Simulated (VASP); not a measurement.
# MnPt3 (Pm-3m) in VASP: single point with r2SCAN

Aim: the single point of MnPt3 with r2SCAN.

Program: VASP 6.6.1. These are calculated values, not measurements. Logs are shortened: lines on timing, memory, paths and dates and some standing lists are left out, and cuts for length are marked.

## (1) The cell of the first run

Symmetry: Pm-3m, No. 221, cubic system. Conventional cell: a = 3.909 Å, b = 3.909 Å, c = 3.909 Å, α = 90.00°, β = 90.00°, γ = 90.00°. Mn (site symmetry m-3m) has 12 Pt at 2.76 Å within 3.6 Å. Pt (site symmetry 4/mmm) has 4 Mn at 2.76 Å and 8 Pt at 2.76 Å within 3.6 Å.

## (2) Single point, r2SCAN, collinear spin, ferromagnetic start

File POSCAR:

```
MnPt3
1.0
    3.9092398047      0.0000000000      0.0000000000
    0.0000000000      3.9092398047      0.0000000000
    0.0000000000      0.0000000000      3.9092398047
Mn Pt
1 3
Direct
    0.0000000000      0.0000000000      0.0000000000
    0.0000000000      0.5000000000      0.5000000000
    0.5000000000      0.0000000000      0.5000000000
    0.5000000000      0.5000000000      0.0000000000
```

File INCAR.step1:

```
ALGO     = Normal         # electronic algorithm
EDIFF    = 1E-5           # SCF threshold, eV
ENCUT    = 550            # plane-wave cutoff, eV
GGA      = PE             # functional
GGA_COMPAT= F            
ISMEAR   = 0              # smearing method
ISPIN    = 2              # spin polarisation
LASPH    = T              # aspherical terms in the spheres
LCHARG   = F              # write CHGCAR
LMAXMIX  = 4              # l up to which the mixer works
LREAL    = F              # projectors in reciprocal space
LWAVE    = T              # write WAVECAR
MAGMOM   = 4.45 0.27 0.27 0.27 # initial moments
NBANDS   = 34             # bands
NELM     = 200            # most SCF steps
PREC     = Accurate       # precision mode
SIGMA    = 0.1            # smearing width, eV
```

File INCAR.step2:

```
ALGO     = Normal         # electronic algorithm
EDIFF    = 1E-6           # SCF threshold, eV
ENCUT    = 550            # plane-wave cutoff, eV
GGA_COMPAT= F            
ISIF     = 2              # what is computed and relaxed
ISMEAR   = 0              # smearing method
ISPIN    = 2              # spin polarisation
ISTART   = 1            
LASPH    = T              # aspherical terms in the spheres
LCHARG   = F              # write CHGCAR
LMAXMIX  = 4              # l up to which the mixer works
LMIXTAU  = T            
LORBIT   = 11             # projections on sites
LREAL    = F              # projectors in reciprocal space
LWAVE    = F              # write WAVECAR
MAGMOM   = 4.45 0.27 0.27 0.27 # initial moments
METAGGA  = R2SCAN         # meta-GGA
NBANDS   = 34             # bands
NELM     = 200            # most SCF steps
PREC     = Accurate       # precision mode
SIGMA    = 0.1            # smearing width, eV
```

File KPOINTS:

```
k-points
0
Gamma
  12 12 12
```

Potentials or basis: VASP PAW PBE potentials, release 64 (Mn_pv, Pt).

The run is started by

```
$ cat potpaw_PBE.64/Mn_pv/POTCAR potpaw_PBE.64/Pt/POTCAR > POTCAR
$ cp INCAR.step1 INCAR
$ mpirun -np 1 vasp_std > vasp.out
$ cp INCAR.step2 INCAR
$ mpirun -np 1 vasp_std > vasp.out
```

OUTCAR:

```text
EDIFF = 1E-6
   ENCUT = 550
   ISIF = 2
   ISMEAR = 0
   ISPIN = 2
   ISTART = 1
   LASPH = T
   LORBIT = 11
   LREAL = F
   METAGGA = R2SCAN
   NELM = 200
   PREC = Accurate

 ion  position               nearest neighbor table
   1  0.000  0.000  0.000-   2 2.76   3 2.76   4 2.76   2 2.76   3 2.76   2 2.76   4 2.76   2 2.76
                             3 2.76   4 2.76   3 2.76   4 2.76
   2  0.000  0.500  0.500-   1 2.76   3 2.76   4 2.76   1 2.76   4 2.76   1 2.76   3 2.76   1 2.76
                             3 2.76   4 2.76   4 2.76   3 2.76
   3  0.500  0.000  0.500-   1 2.76   2 2.76   4 2.76   1 2.76   4 2.76   2 2.76   4 2.76   4 2.76
                             1 2.76   2 2.76   1 2.76   2 2.76
   4  0.500  0.500  0.000-   1 2.76   2 2.76   3 2.76   2 2.76   3 2.76   1 2.76   3 2.76   3 2.76
                             1 2.76   2 2.76   2 2.76   1 2.76

  LATTYP: Found a simple cubic cell.
 ALAT       =     3.9092398047

  Lattice vectors:

 A1 = (   3.9092398047,   0.0000000000,   0.0000000000)
 A2 = (   0.0000000000,   3.9092398047,   0.0000000000)
 A3 = (   0.0000000000,   0.0000000000,   3.9092398047)

Analysis of symmetry for initial positions (statically):
=====================================================================
 Subroutine PRICEL returns:
 Original cell was already a primitive cell.

 Routine SETGRP: Setting up the symmetry group for a
 simple cubic supercell.

 Subroutine GETGRP returns: Found 48 space group operations
 (whereof 48 operations were pure point group operations)
 out of a pool of 48 trial point group operations.

The static configuration has the point symmetry O_h .

Analysis of symmetry for dynamics (positions and initial velocities):
=====================================================================
 Subroutine PRICEL returns:
 Original cell was already a primitive cell.

 Routine SETGRP: Setting up the symmetry group for a
 simple cubic supercell.

 Subroutine GETGRP returns: Found 48 space group operations
 (whereof 48 operations were pure point group operations)
 out of a pool of 48 trial point group operations.

The dynamic configuration has the point symmetry O_h .

Analysis of structural, dynamic, and magnetic symmetry:
=====================================================================
 Subroutine PRICEL returns:
 Original cell was already a primitive cell.

 Routine SETGRP: Setting up the symmetry group for a
 simple cubic supercell.

 Subroutine GETGRP returns: Found 48 space group operations
 (whereof 48 operations were pure point group operations)
 out of a pool of 48 trial point group operations.

The overall configuration has the point symmetry O_h .

 Subroutine INISYM returns: Found 48 space group operations
 (whereof 48 operations are pure point group operations),
 and found     1 'primitive' translations

----------------------------------------------------------------------------------------

                                     Primitive cell

  volume of cell :      59.7416

  direct lattice vectors                    reciprocal lattice vectors
     3.909239805  0.000000000  0.000000000     0.255804210  0.000000000  0.000000000
     0.000000000  3.909239805  0.000000000     0.000000000  0.255804210  0.000000000
     0.000000000  0.000000000  3.909239805     0.000000000  0.000000000  0.255804210

  length of vectors
     3.909239805  3.909239805  3.909239805     0.255804210  0.255804210  0.255804210

  position of ions in fractional coordinates (direct lattice)
     0.000000000  0.000000000  0.000000000
     0.000000000  0.500000000  0.500000000
     0.500000000  0.000000000  0.500000000
     0.500000000  0.500000000  0.000000000

  ion indices of the primitive-cell ions
   primitive index   ion index
                 1           1
                 2           2
                 3           3
                 4           4

----------------------------------------------------------------------------------------

 KPOINTS: k-points

Automatic generation of k-mesh.
 Grid dimensions read from file:
 generate k-points for:   12   12   12

 Generating k-lattice:

  Cartesian coordinates                     Fractional coordinates (reciprocal lattice)
     0.021317018  0.000000000  0.000000000     0.083333333  0.000000000  0.000000000
     0.000000000  0.021317018  0.000000000     0.000000000  0.083333333  0.000000000
     0.000000000  0.000000000  0.021317018     0.000000000  0.000000000  0.083333333

  Length of vectors
     0.021317018  0.021317018  0.021317018

  Shift w.r.t. Gamma in fractional coordinates (k-lattice)
     0.000000000  0.000000000  0.000000000

 Subroutine IBZKPT returns following result:
 ===========================================

 Found     84 irreducible k-points:

 Following reciprocal coordinates:
            Coordinates               Weight
  0.000000  0.000000  0.000000      1.000000
  0.083333  0.000000  0.000000      6.000000
  0.166667  0.000000  0.000000      6.000000
  0.250000  0.000000  0.000000      6.000000
  0.333333  0.000000  0.000000      6.000000
  0.416667  0.000000  0.000000      6.000000
[... 16 lines left out ...]
  0.333333  0.333333  0.000000     12.000000
  0.416667  0.333333  0.000000     24.000000
 [... further k-points ...]
   k-points           NKPTS =     84   k-points in BZ     NKDIM =     84   number of bands    NBANDS=     34
   number of dos      NEDOS =    301   number of ions     NIONS =      4
   total plane-waves  NPLWV =  27000
   dimension x,y,z NGX =    30 NGY =   30 NGZ =   30
   dimension x,y,z NGXF=    60 NGYF=   60 NGZF=   60
   ions per type =               1   3
   NGX,Y,Z   is equivalent  to a cutoff of  12.76, 12.76, 12.76 a.u.
   NGXF,Y,Z  is equivalent  to a cutoff of  25.52, 25.52, 25.52 a.u.
 SYSTEM =  unknown system
   PREC   = accura    normal or accurate (medium, high low for compatibility)
   ISTART =      1    job   : 0-new  1-cont  2-samecut
   ICHARG =      0    charge: 1-file 2-atom 10-const
   ISPIN  =      2    spin polarized calculation?
   LNONCOLLINEAR =      F non collinear calculations
   LSORBIT =      F    spin-orbit coupling
   LASPH  =      T    aspherical Exc in radial PAW
   ENCUT  =  550.0 eV  40.42 Ry    6.36 a.u.   7.48  7.48  7.48*2*pi/ulx,y,z
   NELM   =    200;   NELMIN=  2; NELMDL=  0     # of ELM steps
   EDIFF  = 0.1E-05   stopping-criterion for ELM
   LREAL  =      F    real-space projection
   EDIFFG = 0.1E-04   stopping-criterion for IOM
   NSW    =      0    number of steps for IOM
   IBRION =     -1    ionic relax: 0-MD 1-quasi-New 2-CG
   NFREE  =      0    steps in history (QN), initial steepest desc. (CG)
   ISIF   =      2    stress and relaxation
   ISYM   =      2    0-nonsym 1-usesym 2-fastsym
   POTIM  = 0.5000    time-step for ionic-motion
   TEBEG  =    0.0;   TEEND  =   0.0 temperature during run
   PSTRESS=    0.0 pullay stress
   NELECT =      43.0000    total number of electrons
   NUPDOWN=      -1.0000    fix difference up-down
   EMIN   =  10.00;   EMAX   =-10.00  energy-range for DOS
   EFERMI =   0.00;   METHOD = LEGACY
   ISMEAR =     0;   SIGMA  =   0.10  broadening in eV -4-tet -1-fermi 0-gaus
   EFERMI_NEDOS =   21; number of points for ismear=-14 and -15
   IALGO  =     38    algorithm
   IMIX   =      4    mixing-type and parameters
     AMIX     =   0.40;   BMIX     =  1.00
     AMIX_MAG =   1.60;   BMIX_MAG =  1.00
  volume/ion in A,a.u.               =      14.94       100.79
  Fermi-wavevector in a.u.,A,eV,Ry     =   1.467142  2.772495 29.286598  2.152504
  Thomas-Fermi vector in A             =   2.582795
   LORBIT       =     11    0 simple, 1 ext, 2 COOP (PROOUT), +10 PAW based schemes
   METAGGA = R2SCAN    functional components
   LHFCALC =     F    Hartree Fock is set to
   AEXX    =    0.0000 exact exchange contribution
   IVDW    =     0    specifies the selected vdW correction
   LEPSILON=     F    determine dielectric tensor
   LRPA    =     F    only Hartree local field effects (RPA)
 spin polarized calculation
 Gauss-broadening in eV      SIGMA  =   0.10
  energy-cutoff  :      550.00
  volume of cell :       59.74
 maximum number of plane-waves:      1777
 NGX is ok and might be reduce to    30
   NGX = 15   NGY = 15   NGZ = 15

 number of electron      42.9999971 magnetization       4.5538866

 Free energy of the ion-electron system (eV)
  ---------------------------------------------------
  ext. energy  EPLUGINS =         0.00000000
  ---------------------------------------------------
  free energy    TOTEN  =      -171.40439211 eV

  energy without entropy =     -171.38878178  energy(sigma->0) =     -171.39658695

 E-fermi :  10.1331     XC(G=0): -14.2870

 val. band max:       10.1248226764   @ k =   0.2500   0.2500   0.2500
 cond. band min:      10.1332494193   @ k =   0.0833   0.0833   0.0833
 fundamental gap:      0.0084267429
 Fermi energy:        10.1330804149

 spin component 1

 k-point     1 :       0.0000    0.0000    0.0000
  band No.  band energies     occupation
      1     -42.1624      1.00000
      2     -42.1624      1.00000
      3     -42.1624      1.00000
      4       0.1708      1.00000
      5       3.0182      1.00000
      6       3.5233      1.00000
[... 25 lines left out ...]
     32      21.7530      0.00000
     33      21.7530      0.00000
[... 797 lines left out ...]
      3     -42.1632      1.00000
      4       3.2185      1.00000
      5       4.3138      1.00000
      6       4.7216      1.00000
[... 25 lines left out ...]
     32      22.2695      0.00000
     33      23.8034      0.00000

 [... further k-points ...]

 spin component 2

 k-point     1 :       0.0000    0.0000    0.0000
  band No.  band energies     occupation
      1     -36.5096      1.00000
      2     -36.5096      1.00000
      3     -36.5096      1.00000
      4       0.1489      1.00000
      5       3.1296      1.00000
      6       4.0058      1.00000
[... 25 lines left out ...]
     32      22.3943      0.00000
     33      22.3943      0.00000
[... 797 lines left out ...]
      3     -36.5108      1.00000
      4       3.2170      1.00000
      5       4.4001      1.00000
      6       4.9742      1.00000
[... 25 lines left out ...]
     32      22.8000      0.00000
     33      24.4963      0.00000

 [... further k-points ...]

 [bands above 33 left out]

------------------------ aborting loop because EDIFF is reached ----------------------------------------

  FORCE on cell =-STRESS in cart. coord.  units (eV):
  Direction    XX          YY          ZZ          XY          YZ          ZX
  --------------------------------------------------------------------------------------
  -------------------------------------------------------------------------------------
  Total        0.1675878      0.1675878      0.1675878      0.0000000      0.0000000     -0.0000000
  in kB        4.4944454      4.4944454      4.4944454      0.0000000      0.0000000     -0.0000000
  external PRESSURE =       4.4944454 kB  Pullay stress =       0.0000000 kB

 VOLUME and BASIS-vectors are now :
 -----------------------------------------------------------------------------
  energy-cutoff  :      550.00
  volume of cell :       59.74
      direct lattice vectors                 reciprocal lattice vectors
     3.909239805  0.000000000  0.000000000     0.255804210  0.000000000  0.000000000
     0.000000000  3.909239805  0.000000000     0.000000000  0.255804210  0.000000000
     0.000000000  0.000000000  3.909239805     0.000000000  0.000000000  0.255804210

 POSITION                                       TOTAL-FORCE (eV/Angst)
 -----------------------------------------------------------------------------------
      0.00000      0.00000      0.00000         0.000000      0.000000      0.000000
      0.00000      1.95462      1.95462         0.000000      0.000000      0.000000
      1.95462      0.00000      1.95462         0.000000      0.000000      0.000000
      1.95462      1.95462      0.00000         0.000000      0.000000      0.000000
 -----------------------------------------------------------------------------------
    total drift:                                0.000000      0.000000     -0.000000

  FREE ENERGIE OF THE ION-ELECTRON SYSTEM (eV)
  ---------------------------------------------------
  free  energy   TOTEN  =      -171.4043921092 eV

  energy  without entropy=     -171.3887817831  energy(sigma->0) =     -171.39658695

 total charge

# of ion       s       p       d       tot
------------------------------------------
    1        0.303   6.237   4.924  11.464
    2        0.675   0.610   8.062   9.347
    3        0.675   0.610   8.062   9.347
    4        0.675   0.610   8.062   9.347
--------------------------------------------------
tot          2.328   8.067  29.109  39.504

 magnetization (x)

# of ion       s       p       d       tot
------------------------------------------
    1        0.019   0.033   3.984   4.036
    2       -0.024  -0.049   0.216   0.143
    3       -0.024  -0.049   0.216   0.143
    4       -0.024  -0.049   0.216   0.143
--------------------------------------------------
tot         -0.053  -0.115   4.632   4.464
```

Wall time 12 min (1 thread of Intel Xeon Platinum 8488C (Sapphire Rapids), shared host); peak memory 0.39 GiB.

Results:

```
Free energy                                           : -171.4044 eV
Pressure                                              : 0.4 GPa
Net moment                                            : 4.55 μB per cell
Site moments                                          : Mn +4.04; Pt +0.14 μB
Valence electrons inside the program's atomic spheres : Mn 11.46; Pt 9.35
```

Levels at points of the mesh, in eV from the Fermi level:
Spin up:
```
           k point  band 22  band 23  band 24  band 25  band 26  band 27
(0.00, 0.00, 0.00)     0.54     0.54     0.54     1.93     1.93     1.93
(0.50, 0.00, 0.00)    -1.64    -0.88    -0.65     0.54     7.84     7.84
(0.50, 0.50, 0.00)    -1.78    -1.62     0.37     1.44     2.01     2.01
(0.50, 0.50, 0.50)    -0.42    -0.42    -0.08     0.07     0.07     0.07
```
Spin down:
| k point | band 15 | band 16 | band 17 | band 18 | band 19 | band 20 | band 21 | band 22 | band 23 | band 24 |
| --- | --- | --- | --- | --- | --- | --- | --- | --- | --- | --- |
| (0.00, 0.00, 0.00) | -0.98 | 0.31 | 0.87 | 0.87 | 0.87 | 2.01 | 2.01 | 2.01 | 2.98 | 2.98 |
| (0.50, 0.00, 0.00) | -2.55 | -1.96 | -1.96 | -1.86 | -0.72 | 0.87 | 1.65 | 1.65 | 2.34 | 2.52 |
| (0.50, 0.50, 0.00) | -2.52 | -2.52 | -2.45 | -1.54 | -1.51 | -0.90 | 2.05 | 2.05 | 2.29 | 2.29 |
| (0.50, 0.50, 0.50) | -2.01 | -0.32 | -0.32 | -0.32 | -0.26 | 0.37 | 0.37 | 0.37 | 2.59 | 2.59 |

Caveat: the PAW data sets were made with another functional, which shifts forces and pressure a little; spin-orbit coupling is left out, which moves the levels of the heavy elements.
